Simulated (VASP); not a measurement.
## BaF2 (Frankdicksonite) with SCAN: from relaxation to properties

What structure does BaF2 (Frankdicksonite) take at this level, and what are its properties? The steps: full relaxation (SCAN), single point with fields (SCAN), band structure (SCAN), density of states (SCAN), zone-centre phonons (SCAN), dielectric tensor and Born charges (SCAN) and field gradients at the nuclei (SCAN). The start is a cell from a database of measured crystal structures.

Calculated with VASP 6.6.1; SCAN; plane waves and PAW (Ba_sv, F).

### 1. Set-up

Before any relaxation, the start is as follows. The structure is cubic, space group Fm-3m (No. 225). Conventional cell: a = 6.200 Å, b = 6.200 Å, c = 6.200 Å, α = 90.00°, β = 90.00°, γ = 90.00°. Nearest to Ba lie 8 F at 2.68 Å. Nearest to F lie 4 Ba at 2.68 Å. Farther neighbours and most contacts between anions are not listed.

Coordinates:

```xyz
3
Lattice="0.0000 3.1000 3.1000 3.1000 0.0000 3.1000 3.1000 3.1000 0.0000" Properties=species:S:1:pos:R:3 pbc="T T T"
Ba    0.0000    0.0000    0.0000
F     1.5500    1.5500    1.5500
F     4.6501    4.6501    4.6501
```

### 2. Full relaxation (SCAN)

Properties are meant for the cell that this level of theory prefers, so cell and atoms are relaxed first (ISIF = 3) until forces and stress are small; EDIFFG sets the threshold. SCAN adds the kinetic-energy density; it is numerically more delicate than r2SCAN.

The input, INCAR:

```
SYSTEM = BaF2
PREC = Accurate
ENCUT = 520
EDIFF = 1E-06
NELM = 100
ISMEAR = 0
SIGMA = 0.05
LREAL = .FALSE.
ALGO = Normal
METAGGA = SCAN
LASPH = .TRUE.
NBANDS = 18
LORBIT = 11
LWAVE = .FALSE.
LCHARG = .FALSE.
KPAR = 2
IBRION = 2
NSW = 60
ISIF = 3
EDIFFG = -0.01
```

The input, POSCAR:

```
BaF2
1.0
    0.0000000000      3.1000500000      3.1000500000
    3.1000500000      0.0000000000      3.1000500000
    3.1000500000      3.1000500000      0.0000000000
Ba F
1 2
Direct
    0.0000000000      0.0000000000      0.0000000000
    0.2500000000      0.2500000000      0.2500000000
    0.7500000000      0.7500000000      0.7500000000
```

The input, KPOINTS:

```
Automatic mesh
0
Gamma
8 8 8
0 0 0
```

PAW data sets: Ba_sv and F (PBE family, release 64).

Run with:

```bash
mpirun -np 2 vasp_std
```

The log of the run:

```text
[banner, memory and clock lines left out]
running    2 mpi-ranks, on    1 nodes
 distrk:  each k-point on    1 cores,    2 groups
 distr:  one band on    1 cores,    1 groups

 POSCAR found type information on POSCAR BaF
 POSCAR found :  2 types and       3 ions
|                                                                             |
|               ----> ADVICE to this user running VASP <----                  |
|                                                                             |
|     You enforced a specific xc type in the INCAR file but a different       |
|     [... a line on the potential file left out ...]
|     I HOPE YOU KNOW WHAT YOU ARE DOING!                                     |
|                                                                             |

 LDA part: xc-table for (None), standard interpolation
 POSCAR, INCAR and KPOINTS ok, starting setup
 FFT: planning ... GRIDC
 FFT: planning ... GRID_SOFT
 FFT: planning ... GRID
 WAVECAR not read
 entering main loop
       N       E                     dE             d eps       ncg     rms          rms(c)
DAV:   1     0.106037181899E+03    0.10604E+03   -0.13438E+04  1044   0.127E+03
DAV:   2    -0.607787664481E+02   -0.16682E+03   -0.16329E+03  1306   0.282E+02
DAV:   3    -0.680469763403E+02   -0.72682E+01   -0.72482E+01  1308   0.614E+01
DAV:   4    -0.681369430726E+02   -0.89967E-01   -0.89930E-01  1282   0.690E+00
DAV:   5    -0.681396453086E+02   -0.27022E-02   -0.27021E-02  1350   0.827E-01    0.817E+00
DAV:   6    -0.589231406180E+02    0.92165E+01   -0.33360E+00  1164   0.169E+01    0.330E+00
DAV:   7    -0.589346594910E+02   -0.11519E-01   -0.14291E+00  1296   0.864E+00    0.250E+00
DAV:   8    -0.592105354463E+02   -0.27588E+00   -0.21119E+00  1076   0.114E+01    0.381E+00
DAV:   9    -0.589431028226E+02    0.26743E+00   -0.13880E+00  1086   0.867E+00    0.346E-01
DAV:  10    -0.589495968210E+02   -0.64940E-02   -0.53615E-02  1240   0.168E+00    0.697E-01
DAV:  11    -0.589417278418E+02    0.78690E-02   -0.61204E-02  1084   0.184E+00    0.174E-01
DAV:  12    -0.589413024647E+02    0.42538E-03   -0.40018E-03  1112   0.477E-01    0.156E-02
DAV:  13    -0.589413404602E+02   -0.37996E-04   -0.41229E-04  1184   0.155E-01    0.606E-02
DAV:  14    -0.589412934666E+02    0.46994E-04   -0.14485E-04  1360   0.908E-02    0.187E-02
DAV:  15    -0.589412882629E+02    0.52037E-05   -0.31157E-05  1080   0.433E-02    0.246E-03
DAV:  16    -0.589412885503E+02   -0.28740E-06   -0.57502E-07   900   0.560E-03
   1 F= -.58941289E+02 E0= -.58941289E+02  d E =-.589413E+02
 curvature:   0.00 expect dE= 0.000E+00 dE for cont linesearch  0.000E+00
 trial: gam= 0.00000 g(F)=  0.313E-46 g(S)=  0.635E-03 ort = 0.000E+00 (trialstep = 0.100E+01)
 search vector abs. value=  0.635E-03
 bond charge predicted
       N       E                     dE             d eps       ncg     rms          rms(c)
DAV:   1    -0.589472409121E+02   -0.59526E-02   -0.14674E-01  1312   0.325E+00    0.631E-01
DAV:   2    -0.589418437056E+02    0.53972E-02   -0.25542E-02  1104   0.120E+00    0.113E-01
DAV:   3    -0.589415427678E+02    0.30094E-03   -0.11496E-03  1392   0.244E-01    0.549E-02
DAV:   4    -0.589415583295E+02   -0.15562E-04   -0.68343E-04  1510   0.144E-01    0.247E-02
DAV:   5    -0.589415941787E+02   -0.35849E-04   -0.65072E-05  1508   0.538E-02    0.154E-02
DAV:   6    -0.589415949753E+02   -0.79661E-06   -0.17921E-05  1080   0.390E-02    0.124E-02
DAV:   7    -0.589415960916E+02   -0.11163E-05   -0.48878E-06  1276   0.161E-02    0.215E-03
DAV:   8    -0.589415968541E+02   -0.76254E-06   -0.38977E-07   578   0.476E-03
   2 F= -.58941597E+02 E0= -.58941597E+02  d E =-.308304E-03
 trial-energy change:   -0.000308  1 .order   -0.000296   -0.000635    0.000044
 step:   0.9419(harm=  0.9358)  dis= 0.00000  next Energy=   -58.941598 (dE=-0.310E-03)
 reached required accuracy - stopping structural energy minimisation
```

The job ended after 4.6 min (2 MPI ranks of AMD EPYC 7R43, shared host; peak memory 0.39 GiB; 9.2 min of CPU time).

The logs omit lines about the potential files and the build; timing stands in the text.

From OUTCAR (step 2):

```text
ion  position               nearest neighbor table
   1  0.000  0.000  0.000-   3 2.68   3 2.68   2 2.68   3 2.68   2 2.68   2 2.68   3 2.68   2 2.68

  LATTYP: Found a face centered cubic cell.
 ALAT       =     6.2001000000

 Subroutine GETGRP returns: Found 48 space group operations
 (whereof 48 operations were pure point group operations)

The static configuration has the point symmetry O_h .

 Found     29 irreducible k-points:

   k-points           NKPTS =     29   k-points in BZ     NKDIM =     29   number of bands    NBANDS=     18

   dimension x,y,z NGX =    36 NGY =   36 NGZ =   36
   dimension x,y,z NGXF=    72 NGYF=   72 NGZF=   72

   ENCUT  =  520.0 eV  38.22 Ry    6.18 a.u.   8.15  8.15  8.15*2*pi/ulx,y,z

   NELECT =      24.0000    total number of electrons

 k-points in reciprocal lattice and weights: Automatic mesh
   0.00000000  0.00000000  0.00000000       0.002
   0.12500000  0.00000000  0.00000000       0.016
   0.25000000  0.00000000  0.00000000       0.016
   0.37500000  0.00000000  0.00000000       0.016
   0.50000000  0.00000000  0.00000000       0.008
   0.12500000  0.12500000  0.00000000       0.012
   0.25000000  0.12500000  0.00000000       0.047
   0.37500000  0.12500000  0.00000000       0.047
   0.50000000  0.12500000  0.00000000       0.047
[...]
-0.37500000  0.50000000  0.12500000       0.023
  -0.25000000  0.50000000  0.25000000       0.012

 average (electrostatic) potential at core
       1 -42.3955       2 -82.2367       3 -82.2367

 E-fermi :  -2.3851

 k-point     1 :       0.0000    0.0000    0.0000
  band No.  band energies     occupation
    ...
      8      -4.1007      2.00000
      9      -4.1007      2.00000
     10      -2.7207      2.00000
     11      -2.7206      2.00000
     12      -2.7206      2.00000
     13       4.5619      0.00000
     14       7.2278      0.00000
     15       7.2278      0.00000
     16       9.6073      0.00000
     17       9.6073      0.00000
    ...

 k-point     2 :       0.1250    0.0000    0.0000
  band No.  band energies     occupation
    ...
      8      -4.0357      2.00000
      9      -3.9405      2.00000
     10      -2.8263      2.00000
     11      -2.7415      2.00000
     12      -2.7415      2.00000
     13       4.9070      0.00000
     14       7.2083      0.00000
     15       7.2083      0.00000
     16       9.4149      0.00000
     17       9.6239      0.00000
    ...

 k-point     3 :       0.2500    0.0000    0.0000
  band No.  band energies     occupation
    ...
      8      -3.8863      2.00000
      9      -3.5531      2.00000
     10      -3.0438      2.00000
     11      -2.7826      2.00000
     12      -2.7825      2.00000
     13       5.7067      0.00000
     14       7.1776      0.00000
     15       7.1776      0.00000
     16       8.9415      0.00000
     17       9.6822      0.00000
    ...

  Total       -0.0078727     -0.0078727     -0.0078727      0.0000000      0.0000000      0.0000000
  in kB       -0.2105215     -0.2105215     -0.2105215      0.0000000      0.0000000      0.0000000
  external PRESSURE =      -0.2105215 kB  Pullay stress =       0.0000000 kB

  energy-cutoff  :      520.00
  volume of cell :       59.92
      direct lattice vectors                 reciprocal lattice vectors
    -0.000000000  3.105768848  3.105768848    -0.160990732  0.160990732  0.160990732
     3.105768848 -0.000000000  3.105768848     0.160990732 -0.160990732  0.160990732
     3.105768848  3.105768848  0.000000000     0.160990732  0.160990732 -0.160990732

 POSITION                                       TOTAL-FORCE (eV/Angst)
 -----------------------------------------------------------------------------------
      3.10577      6.21154      3.10577         0.000000      0.000000     -0.000000
      1.55288      1.55288      1.55288        -0.000000     -0.000000     -0.000000
      4.65865      4.65865      4.65865         0.000000      0.000000      0.000000
 -----------------------------------------------------------------------------------
    total drift:                                0.000000      0.000000      0.000000

  FREE ENERGIE OF THE ION-ELECTRON SYSTEM (eV)
  ---------------------------------------------------
  free  energy   TOTEN  =       -58.9415968541 eV

  energy  without entropy=      -58.9415968541  energy(sigma->0) =      -58.94159685

 reached required accuracy - stopping structural energy minimisation

 total charge
# of ion       s       p       d       tot
------------------------------------------
    1        2.000   5.655   0.203   7.858
    2        1.741   4.389   0.000   6.130
    3        1.741   4.389   0.000   6.130
--------------------------------------------------
tot          5.482  14.432   0.203  20.118

[... 3 further parts left out ...]
```

The gap is read on the k-mesh alone, so it is an upper bound where the band edges lie off the mesh. Harder data sets than Ba_sv exist (the GW ones), and pressures, volumes and forces can shift noticeably with them. The PAW data sets were made with PBE, which is usual practice but a small mismatch for other functionals. The run keeps the 48 symmetry operations of its start, so it cannot find a distortion of lower symmetry.

Step by step:

| step | energy less that of the first step (eV) | largest force (eV/Å) | pressure (GPa) | volume (Å³) |
| --- | --- | --- | --- | --- |
| 1 | 0.0000 | 0.0000 | 0.31 | 59.58 |
| 2 | -0.0003 | 0.0000 | -0.02 | 59.92 |

| conventional cell, symmetrised | before | after | change |
| --- | --- | --- | --- |
| a (Å) | 6.200 | 6.212 | +0.2 % |
| b (Å) | 6.200 | 6.212 | +0.2 % |
| c (Å) | 6.200 | 6.212 | +0.2 % |
| volume (Å³/atom) | 19.86 | 19.97 | +0.6 % |

The relaxed structure:

```xyz
3
Lattice="0.0000 3.1058 3.1058 3.1058 0.0000 3.1058 3.1058 3.1058 0.0000" Properties=species:S:1:pos:R:3 pbc="T T T"
Ba    0.0000    0.0000    0.0000
F     1.5529    1.5529    1.5529
F     4.6587    4.6587    4.6587
```

Numbers from this step:

```
electrons                       : 24
bands                           : 18
irreducible k-points            : 29
symmetry operations             : 48
free energy (TOTEN)             : -58.9416 eV
Fermi energy                    : -2.385 eV
pressure                        : -0.02105 GPa
metallic                        : no
valence top at k                : -0.25, 0.25, 0
conduction bottom at k          : 0, 0, 0
least direct gap at k           : 0, 0, 0
SCF cycles over all ionic steps : 24
gap on the k-mesh               : 7.202 eV
least direct gap on the k-mesh  : 7.282 eV
```

It ends with forces that vanish by symmetry and a pressure of -0.02 GPa. The volume lies +0.6 % from that of the database's start.

(Continued in part 2 of 6.)

[Lines on the potential files, build, host, timing and source positions are cut from VASP's logs without a mark.]

[Logs are printed without paths, hosts, clocks, repeated set-up lines and the standing remarks that a program may print on its own settings, such as how far it seeks lower states.]

[Hosts, paths, dates, database ids (printed as entryN), source tags and the programs' standing remarks are cut or masked in the printed files.]

[A measured line is paired with the nearest computed mode of its activity, which favours agreement.]

[In band tables of VASP the shares of atoms and orbitals are scaled to a sum of 1 inside the atoms' spheres.]
